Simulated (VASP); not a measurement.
**GaCo: magnetic orders**

Is GaCo a ferromagnet or an antiferromagnet at this level? The start is a cell from a database of measured crystal structures.

Program: VASP 6.6.1. Level of theory: SCAN, spin-polarised from a ferromagnetic start; plane waves and PAW (Ga, Co), in the first sound run; inputs show where later runs differ. Results are calculated unless marked as measured.

This is a report of a sequence of runs, with most program output left out.

## 1. The structure

The structure is cubic, space group Pm-3m (No. 221). The conventional cell has a = 2.878 Å, b = 2.878 Å, c = 2.878 Å, α = 90.00°, β = 90.00°, γ = 90.00°. Nearest to Ga lie 8 Co at 2.49 Å. Nearest to Co lie 8 Ga at 2.49 Å. Farther neighbours are not listed.

As a file:

```
Ga Co
1.0
     5.75600    0.00000    0.00000
     0.00000    5.75600    0.00000
     0.00000    0.00000    5.75600
Ga Co
8 8
Direct
  0.25000 0.25000 0.25000
  0.25000 0.25000 0.75000
  0.25000 0.75000 0.25000
  0.25000 0.75000 0.75000
  0.75000 0.25000 0.25000
  0.75000 0.25000 0.75000
  0.75000 0.75000 0.25000
  0.75000 0.75000 0.75000
  0.00000 0.00000 0.00000
  0.00000 0.00000 0.50000
  0.00000 0.50000 0.00000
  0.00000 0.50000 0.50000
  0.50000 0.00000 0.00000
  0.50000 0.00000 0.50000
  0.50000 0.50000 0.00000
  0.50000 0.50000 0.50000
```

## 2. Relax in the ferromagnetic state

All later runs share one geometry, relaxed here from a start with parallel moments.

File INCAR:

```
SYSTEM = GaCo
PREC = Accurate
ENCUT = 350
EDIFF = 1E-05
NELM = 120
ISMEAR = 1
SIGMA = 0.05
LREAL = .FALSE.
ALGO = Normal
METAGGA = SCAN
LASPH = .TRUE.
NBANDS = 82
ISPIN = 2
MAGMOM = 0 0 0 0 0 0 0 0 2 2 2 2 2 2 2 2
LMAXMIX = 4
LORBIT = 11
LWAVE = .FALSE.
LCHARG = .FALSE.
KPAR = 2
IBRION = 2
NSW = 30
ISIF = 3
EDIFFG = -0.02
POTIM = 0.4
```

File POSCAR:

```
GaCo
1.0
    5.7560000000      0.0000000000      0.0000000000
    0.0000000000      5.7560000000      0.0000000000
    0.0000000000      0.0000000000      5.7560000000
Ga Co
8 8
Direct
    0.2500000000      0.2500000000      0.2500000000
    0.2500000000      0.2500000000      0.7500000000
    0.2500000000      0.7500000000      0.2500000000
    0.2500000000      0.7500000000      0.7500000000
    0.7500000000      0.2500000000      0.2500000000
    0.7500000000      0.2500000000      0.7500000000
    0.7500000000      0.7500000000      0.2500000000
    0.7500000000      0.7500000000      0.7500000000
    0.0000000000      0.0000000000      0.0000000000
    0.0000000000      0.0000000000      0.5000000000
    0.0000000000      0.5000000000      0.0000000000
    0.0000000000      0.5000000000      0.5000000000
    0.5000000000      0.0000000000      0.0000000000
    0.5000000000      0.0000000000      0.5000000000
    0.5000000000      0.5000000000      0.0000000000
    0.5000000000      0.5000000000      0.5000000000
```

File KPOINTS:

```
Automatic mesh
0
Gamma
3 3 3
0 0 0
```

Potentials, in the order of the species: Ga and Co (PBE family, release 64).

Command:

```console
> mpirun -np 2 vasp_std
```

The job ended after 6.9 min (2 MPI ranks of AMD EPYC 9R45, shared host; peak memory 0.52 GiB).

The magnetic state follows from one typed start and may not be the lowest. The k-mesh is coarse for a metal. SCAN-type functionals tend to overstate the moments of itinerant magnets. The PAW data sets were made with PBE, which is usual practice but a small mismatch for other functionals. The data set Ga keeps the semicore shell frozen, which is cheaper and a little less accurate. The run keeps the 48 symmetry operations of its start, so it cannot find a distortion of lower symmetry.

Step by step:

```csv
step,energy less that of the first step (eV),largest force (eV/Å),pressure (GPa),volume (Å³)
1,0.0000,0.0000,-9.93,190.71
2,-0.2521,0.0000,7.54,174.85
3,-0.3626,0.0000,0.63,180.04
4,-0.3615,0.0000,-0.08,180.63
```

| cell as run | before | after | change |
| --- | --- | --- | --- |
| a (Å) | 5.756 | 5.653 | -1.8 % |
| b (Å) | 5.756 | 5.653 | -1.8 % |
| c (Å) | 5.756 | 5.653 | -1.8 % |
| volume (Å³/atom) | 11.92 | 11.29 | -5.3 % |

Final coordinates:

```
Ga Co
1.0
     5.65278    0.00000    0.00000
     0.00000    5.65278    0.00000
     0.00000    0.00000    5.65278
Ga Co
8 8
Direct
  0.25000 0.25000 0.25000
  0.25000 0.25000 0.75000
  0.25000 0.75000 0.25000
  0.25000 0.75000 0.75000
  0.75000 0.25000 0.25000
  0.75000 0.25000 0.75000
  0.75000 0.75000 0.25000
  0.75000 0.75000 0.75000
  0.00000 0.00000 0.00000
  0.00000 0.00000 0.50000
  0.00000 0.50000 0.00000
  0.00000 0.50000 0.50000
  0.50000 0.00000 0.00000
  0.50000 0.00000 0.50000
  0.50000 0.50000 0.00000
  0.50000 0.50000 0.50000
```

This step gave:

| Property | Result |
| --- | --- |
| electronic steps | 54 |
| electrons | 96 |
| free energy (TOTEN) | -272.7827 eV |
| energy at zero smearing | -272.7810 eV |
| Fermi energy | 7.751 eV |
| moment of the cell, from the last line of the log | 2 μB |
| metallic | yes |

Spin moment in the PAW sphere by atom:

| atom | spin moment in the PAW sphere (μB) |
| --- | --- |
| Ga1 | -0.053 |
| Ga2 | -0.053 |
| Ga3 | -0.053 |
| Ga4 | -0.053 |
| Ga5 | -0.053 |
| Ga6 | -0.053 |
| Ga7 | -0.053 |
| Ga8 | -0.053 |
| Co9 | 0.316 |
| Co10 | 0.316 |
| Co11 | 0.316 |
| Co12 | 0.316 |
| Co13 | 0.316 |
| Co14 | 0.316 |
| Co15 | 0.316 |
| Co16 | 0.316 |

The run ended after 4 ionic steps, 0.362 eV below its first step, once forces and stress met EDIFFG = -0.02.

## 3. Magnetic order, start order fm, signs ++++++++

This step: SCAN, spin-polarised, from parallel moments; plane waves and PAW (Ga, Co) (VASP 6.6.1).

Each run starts from other signs of the moments at the same geometry and cutoff; gentle mixing helps it keep them. Any wave vector in a name is a fraction of the reciprocal vectors of the first cell as typed.

File INCAR:

```
SYSTEM = GaCo
PREC = Accurate
ENCUT = 350
EDIFF = 1E-06
NELM = 150
ISMEAR = 1
SIGMA = 0.05
LREAL = .FALSE.
ALGO = Normal
METAGGA = SCAN
LASPH = .TRUE.
NBANDS = 76
ISPIN = 2
MAGMOM = 0 0 0 0 0 0 0 0 2 2 2 2 2 2 2 2
LMAXMIX = 4
LORBIT = 11
LWAVE = .FALSE.
LCHARG = .TRUE.
KPAR = 2
AMIX = 0.2
BMIX = 1E-04
AMIX_MAG = 0.8
BMIX_MAG = 1E-04
```

POSCAR: that of step 2 with these lines changed.

```diff
@@ -2,5 +2,5 @@
 1.0
-    5.7560000000      0.0000000000      0.0000000000
-    0.0000000000      5.7560000000      0.0000000000
-    0.0000000000      0.0000000000      5.7560000000
+    5.6527840663      0.0000000000      0.0000000000
+    0.0000000000      5.6527840663      0.0000000000
+    0.0000000000      0.0000000000      5.6527840663
 Ga Co
```

KPOINTS is that of step 2.

Command:

```console
> mpirun -np 2 vasp_std
```

Wall time 2.3 min (2 MPI ranks); peak memory 0.49 GiB; 4.5 min of CPU time.

Numbers from this step:

| Item | Value |
| --- | --- |
| electronic steps | 23 |
| free energy (TOTEN) | -272.7553 eV |
| energy at zero smearing | -272.7536 eV |
| Fermi energy | 7.752 eV |

Spin density in the ac plane at fractional y = 0.000, with atoms of Co within 0.2 Å of it.

Ten even steps from '0' (-0.01 e/Å³) to '9' (0.48 e/Å³), each cell a mean:
```
8410002684100026
3100000231000002
0000000000000000
0000000000000000
0000000000000000
2000000120000001
6200001462000014
9620004896200038
8410002684100026
4100000241000002
0000000000000000
0000000000000000
0000000000000000
2000000120000001
6200001462000014
9620004896200038
```
Columns run along a (5.7 Å), rows up along c (5.7 Å). Atoms in or near the plane, at fractional coordinates: Co at (0.00, 0.00), Co at (0.00, 0.50), Co at (0.50, 0.00), Co at (0.50, 0.50).

Valence density in the ac plane at fractional y = 0.000, with atoms of Co within 0.2 Å of it. It is the smooth field of the valence electrons, not physical close to the nuclei.

Ten even steps from '_' (0.2 e/Å³) to '@' (8.5 e/Å³), each cell a mean:
```
##--________..**##==________..++
::..__________..::..__________..
________________________________
________________________________
________________________________
________________________________
++::________..==++::________..==
@@==________::##@@++________::##
##--________..**##==________..**
::..__________..::..__________..
________________________________
________________________________
________________________________
________________________________
++::________..--==::________..--
@@++________::##@@++________::##
```
Columns run along a (5.7 Å), rows up along c (5.7 Å). Atoms in or near the plane, at fractional coordinates: Co at (0.00, 0.00), Co at (0.00, 0.50), Co at (0.50, 0.00), Co at (0.50, 0.50).

The largest moment at the end is 0.32 μB, and the moments of the cell sum to 2.00 μB.

## 4. Magnetic order, start order AFM 1, signs +--+-++-

This step: SCAN, spin-polarised, from moments of both signs; plane waves and PAW (Ga, Co) (VASP 6.6.1).

INCAR: that of step 3 with these lines changed.

```diff
@@ -13,3 +13,3 @@
 ISPIN = 2
-MAGMOM = 0 0 0 0 0 0 0 0 2 2 2 2 2 2 2 2
+MAGMOM = 0 0 0 0 0 0 0 0 2 -2 -2 2 -2 2 2 -2
 LMAXMIX = 4
```

POSCAR is that of step 3.

KPOINTS is that of step 3.

Command:

```console
> mpirun -np 2 vasp_std
```

Run time: 3.2 min. Hardware: 2 MPI ranks; peak memory 0.48 GiB; 5.8 min of CPU time.

This step gave:

| Item | Value |
| --- | --- |
| electronic steps | 25 |
| free energy (TOTEN) | -272.5460 eV |
| energy at zero smearing | -272.5449 eV |
| Fermi energy | 8.071 eV |

Spin moment in the PAW sphere by atom:

```csv
atom,spin moment in the PAW sphere (μB)
Ga1,0.000
Ga2,0.000
Ga3,0.000
Ga4,0.000
Ga5,0.000
Ga6,0.000
Ga7,0.000
Ga8,0.000
Co9,0.198
Co10,-0.198
Co11,-0.198
Co12,0.198
Co13,-0.198
Co14,0.198
Co15,0.198
Co16,-0.198
```

Spin density in the ac plane at fractional y = 0.000, with atoms of Co within 0.2 Å of it.

Ten even steps from '_' (-0.24 e/Å³) to '@' (0.24 e/Å³), each cell a mean:
```
@@##++++====--..__::======++**%%
**++++++======----========++++**
++++++======================++++
================================
============++++++++============
--========++++++++++++==========
..--======++++##%%**++++======::
__..--====++**@@@@%%++++====--__
__::======++**%%@@##++++====--..
::========++++****++++++======--
============++++++++++==========
================================
++++========================++++
**++++==========--========++++++
%%**++++======::..--======++++##
@@%%**++====::____..--====++**@@
```
Columns run along a (5.7 Å), rows up along c (5.7 Å). Atoms in or near the plane, at fractional coordinates: Co at (0.00, 0.00), Co at (0.00, 0.50), Co at (0.50, 0.00), Co at (0.50, 0.50).

Valence density in the ac plane at fractional y = 0.000, with atoms of Co within 0.2 Å of it. It is the smooth field of the valence electrons, not physical close to the nuclei.

Ten even steps from '0' (0.2 e/Å³) to '9' (8.5 e/Å³), each cell a mean:
```
7300001674000015
2100000121000001
0000000000000000
0000000000000000
0000000000000000
0000000000000000
5200001452000014
9400002795000027
7300001674000016
2100000121000001
0000000000000000
0000000000000000
0000000000000000
0000000000000000
5200001342000013
9500002795000027
```
Columns run along a (5.7 Å), rows up along c (5.7 Å). Atoms in or near the plane, at fractional coordinates: Co at (0.00, 0.00), Co at (0.00, 0.50), Co at (0.50, 0.00), Co at (0.50, 0.50).

The largest moment at the end is 0.20 μB, and the moments of the cell sum to 0.00 μB.

## 5. Magnetic order, start order AFM 2, signs ++----++

INCAR: that of step 4 with these lines changed.

```diff
@@ -13,3 +13,3 @@
 ISPIN = 2
-MAGMOM = 0 0 0 0 0 0 0 0 2 -2 -2 2 -2 2 2 -2
+MAGMOM = 0 0 0 0 0 0 0 0 2 2 -2 -2 -2 -2 2 2
 LMAXMIX = 4
@@ -17,3 +17,3 @@
 LWAVE = .FALSE.
-LCHARG = .TRUE.
+LCHARG = .FALSE.
 KPAR = 2
```

POSCAR is that of step 4.

KPOINTS is that of step 4.

Command:

```console
> mpirun -np 2 vasp_std
```

The job ended after 3.7 min (2 MPI ranks; peak memory 0.52 GiB).

The largest moment at the end is 0.73 μB, and the moments of the cell sum to 0.00 μB.

## 6. Magnetic order, start order AFM 3, signs ++++----

INCAR: that of step 5 with these lines changed.

```diff
@@ -13,3 +13,3 @@
 ISPIN = 2
-MAGMOM = 0 0 0 0 0 0 0 0 2 2 -2 -2 -2 -2 2 2
+MAGMOM = 0 0 0 0 0 0 0 0 2 2 2 2 -2 -2 -2 -2
 LMAXMIX = 4
```

POSCAR is that of step 5.

KPOINTS is that of step 5.

Command:

```console
> mpirun -np 2 vasp_std
```

Run time: 3.2 min. Hardware: 2 MPI ranks; peak memory 0.52 GiB; 6 min of CPU time.

Spin moment in the PAW sphere by atom:

```csv
atom,spin moment in the PAW sphere (μB)
Ga1,0.000
Ga2,0.000
Ga3,0.000
Ga4,0.000
Ga5,0.000
Ga6,0.000
Ga7,0.000
Ga8,0.000
Co9,0.616
Co10,0.616
Co11,0.616
Co12,0.616
Co13,-0.616
Co14,-0.616
Co15,-0.616
Co16,-0.616
```

The largest moment at the end is 0.62 μB, and the moments of the cell sum to 0.00 μB.

## 7. Magnetic order, start order AFM 4, signs +++----+

INCAR: that of step 6 with these lines changed.

```diff
@@ -13,3 +13,3 @@
 ISPIN = 2
-MAGMOM = 0 0 0 0 0 0 0 0 2 2 2 2 -2 -2 -2 -2
+MAGMOM = 0 0 0 0 0 0 0 0 2 2 2 -2 -2 -2 -2 2
 LMAXMIX = 4
```

POSCAR is that of step 6.

KPOINTS is that of step 6.

Command:

```console
> mpirun -np 2 vasp_std
```

Run time: 5.9 min. Hardware: 2 MPI ranks; peak memory 0.53 GiB.

The largest moment at the end is 0.62 μB, and the moments of the cell sum to 0.00 μB.

## 8. Side by side

Times are for 2 MPI ranks of AMD EPYC 9R45, shared host. The series side by side:

```csv
no.,start order,energy at zero smearing less the lowest (eV),"moment of the cell, from the last line of the log (μB)",time,memory (GiB)
1,fm,0.2105,2,2.3 min,0.49
2,afm 1,0.4191,0,3.2 min,0.48
3,afm 2,0.09960,0,3.7 min,0.52
4,afm 3,0,0,3.2 min,0.52
5,afm 4,6.82e-6,0,5.9 min,0.53
```

## 9. No spin polarisation

This step: SCAN, no spin polarisation; plane waves and PAW (Ga, Co) (VASP 6.6.1).

A run without spin shows what magnetism as such gains.

INCAR: that of step 7 with these lines changed.

```diff
@@ -11,6 +11,3 @@
 LASPH = .TRUE.
-NBANDS = 76
-ISPIN = 2
-MAGMOM = 0 0 0 0 0 0 0 0 2 2 2 -2 -2 -2 -2 2
-LMAXMIX = 4
+NBANDS = 64
 LORBIT = 11
```

POSCAR is that of step 7.

KPOINTS is that of step 7.

Command:

```console
> mpirun -np 2 vasp_std
```

Elapsed: 75 s, on 2 MPI ranks; peak memory 0.4 GiB; 2.4 min of CPU time.

This run has no spin polarisation, although Co can carry a moment.

This step gave:

- electronic steps: 21
- free energy (TOTEN): -272.5428 eV
- energy at zero smearing: -272.5418 eV
- Fermi energy: 8.079 eV

Energy at zero smearing: -272.54181 eV.

## 10. Summary

This step: collinear magnetic orders, SCAN; plane waves and PAW (VASP 6.6.1).

This step runs nothing: it gathers the runs above.

Numbers from this step:

- mean moment in the lowest run: 0.616 μB

Orders, by row:

```
order     signs  energy above the lowest (meV/magnetic atom)  total moment (μB)  mean moment on carriers (μB)  gap on the mesh (eV)  signs at the end, of the atoms given a moment
   fm  ++++++++                                        26.31                  2                         0.316                     0                                       ++++++++
afm 1  +--+-++-                                        52.39                  0                         0.198                     0                                       +--+-++-
afm 2  ++----++                                        12.45                  0                         0.726                     0                                       ++----++
afm 3  ++++----                                            0                  0                         0.616                     0                                       ++++----
afm 4  +++----+                                            0                  0                         0.616                     0                                       ++++----
   nm                                                  52.78                  0                             0                     0                                              -
```

## 11. Results

- mean moment in the lowest run: 0.616 μB

The lowest run started as afm 3 and holds 0.62 μB on average over the atoms that were given a moment; the next state, from afm 2, lies 12.4 meV a magnetic atom higher. The starts afm 3 and afm 4 ended within 0.5 meV of each other, with moments of like size, so they probably reached one state. The runs hold very different moments, so the differences mix spin states with orders. It ends with the signs ++++---- and a net moment of 0.00 μB a cell: opposed moments that cancel. The starts afm 4 ended with other signs than typed, or lost moments. The cell was not relaxed for each state; their pressures run from 0.0 to 2.6 GPa, which can move the order. On this k mesh the moments and energy differences of a metal are not converged, and no denser mesh was tried, so the order found is tentative. Only these collinear orders were tried, and their comparison leaves spin-orbit coupling out.

[Lines on the potential files, build, host, timing and source positions are cut from VASP's logs without a mark.]

[Logs are printed without paths, hosts, clocks, repeated set-up lines and the standing remarks that a program may print on its own settings, such as how far it seeks lower states.]

[Hosts, paths, dates, database ids (printed as entryN), source tags and the programs' standing remarks are cut or masked in the printed files.]

[Runs that stopped without an error message from VASP are left out.]

[In band tables of VASP the shares of atoms and orbitals are scaled to a sum of 1 inside the atoms' spheres.]
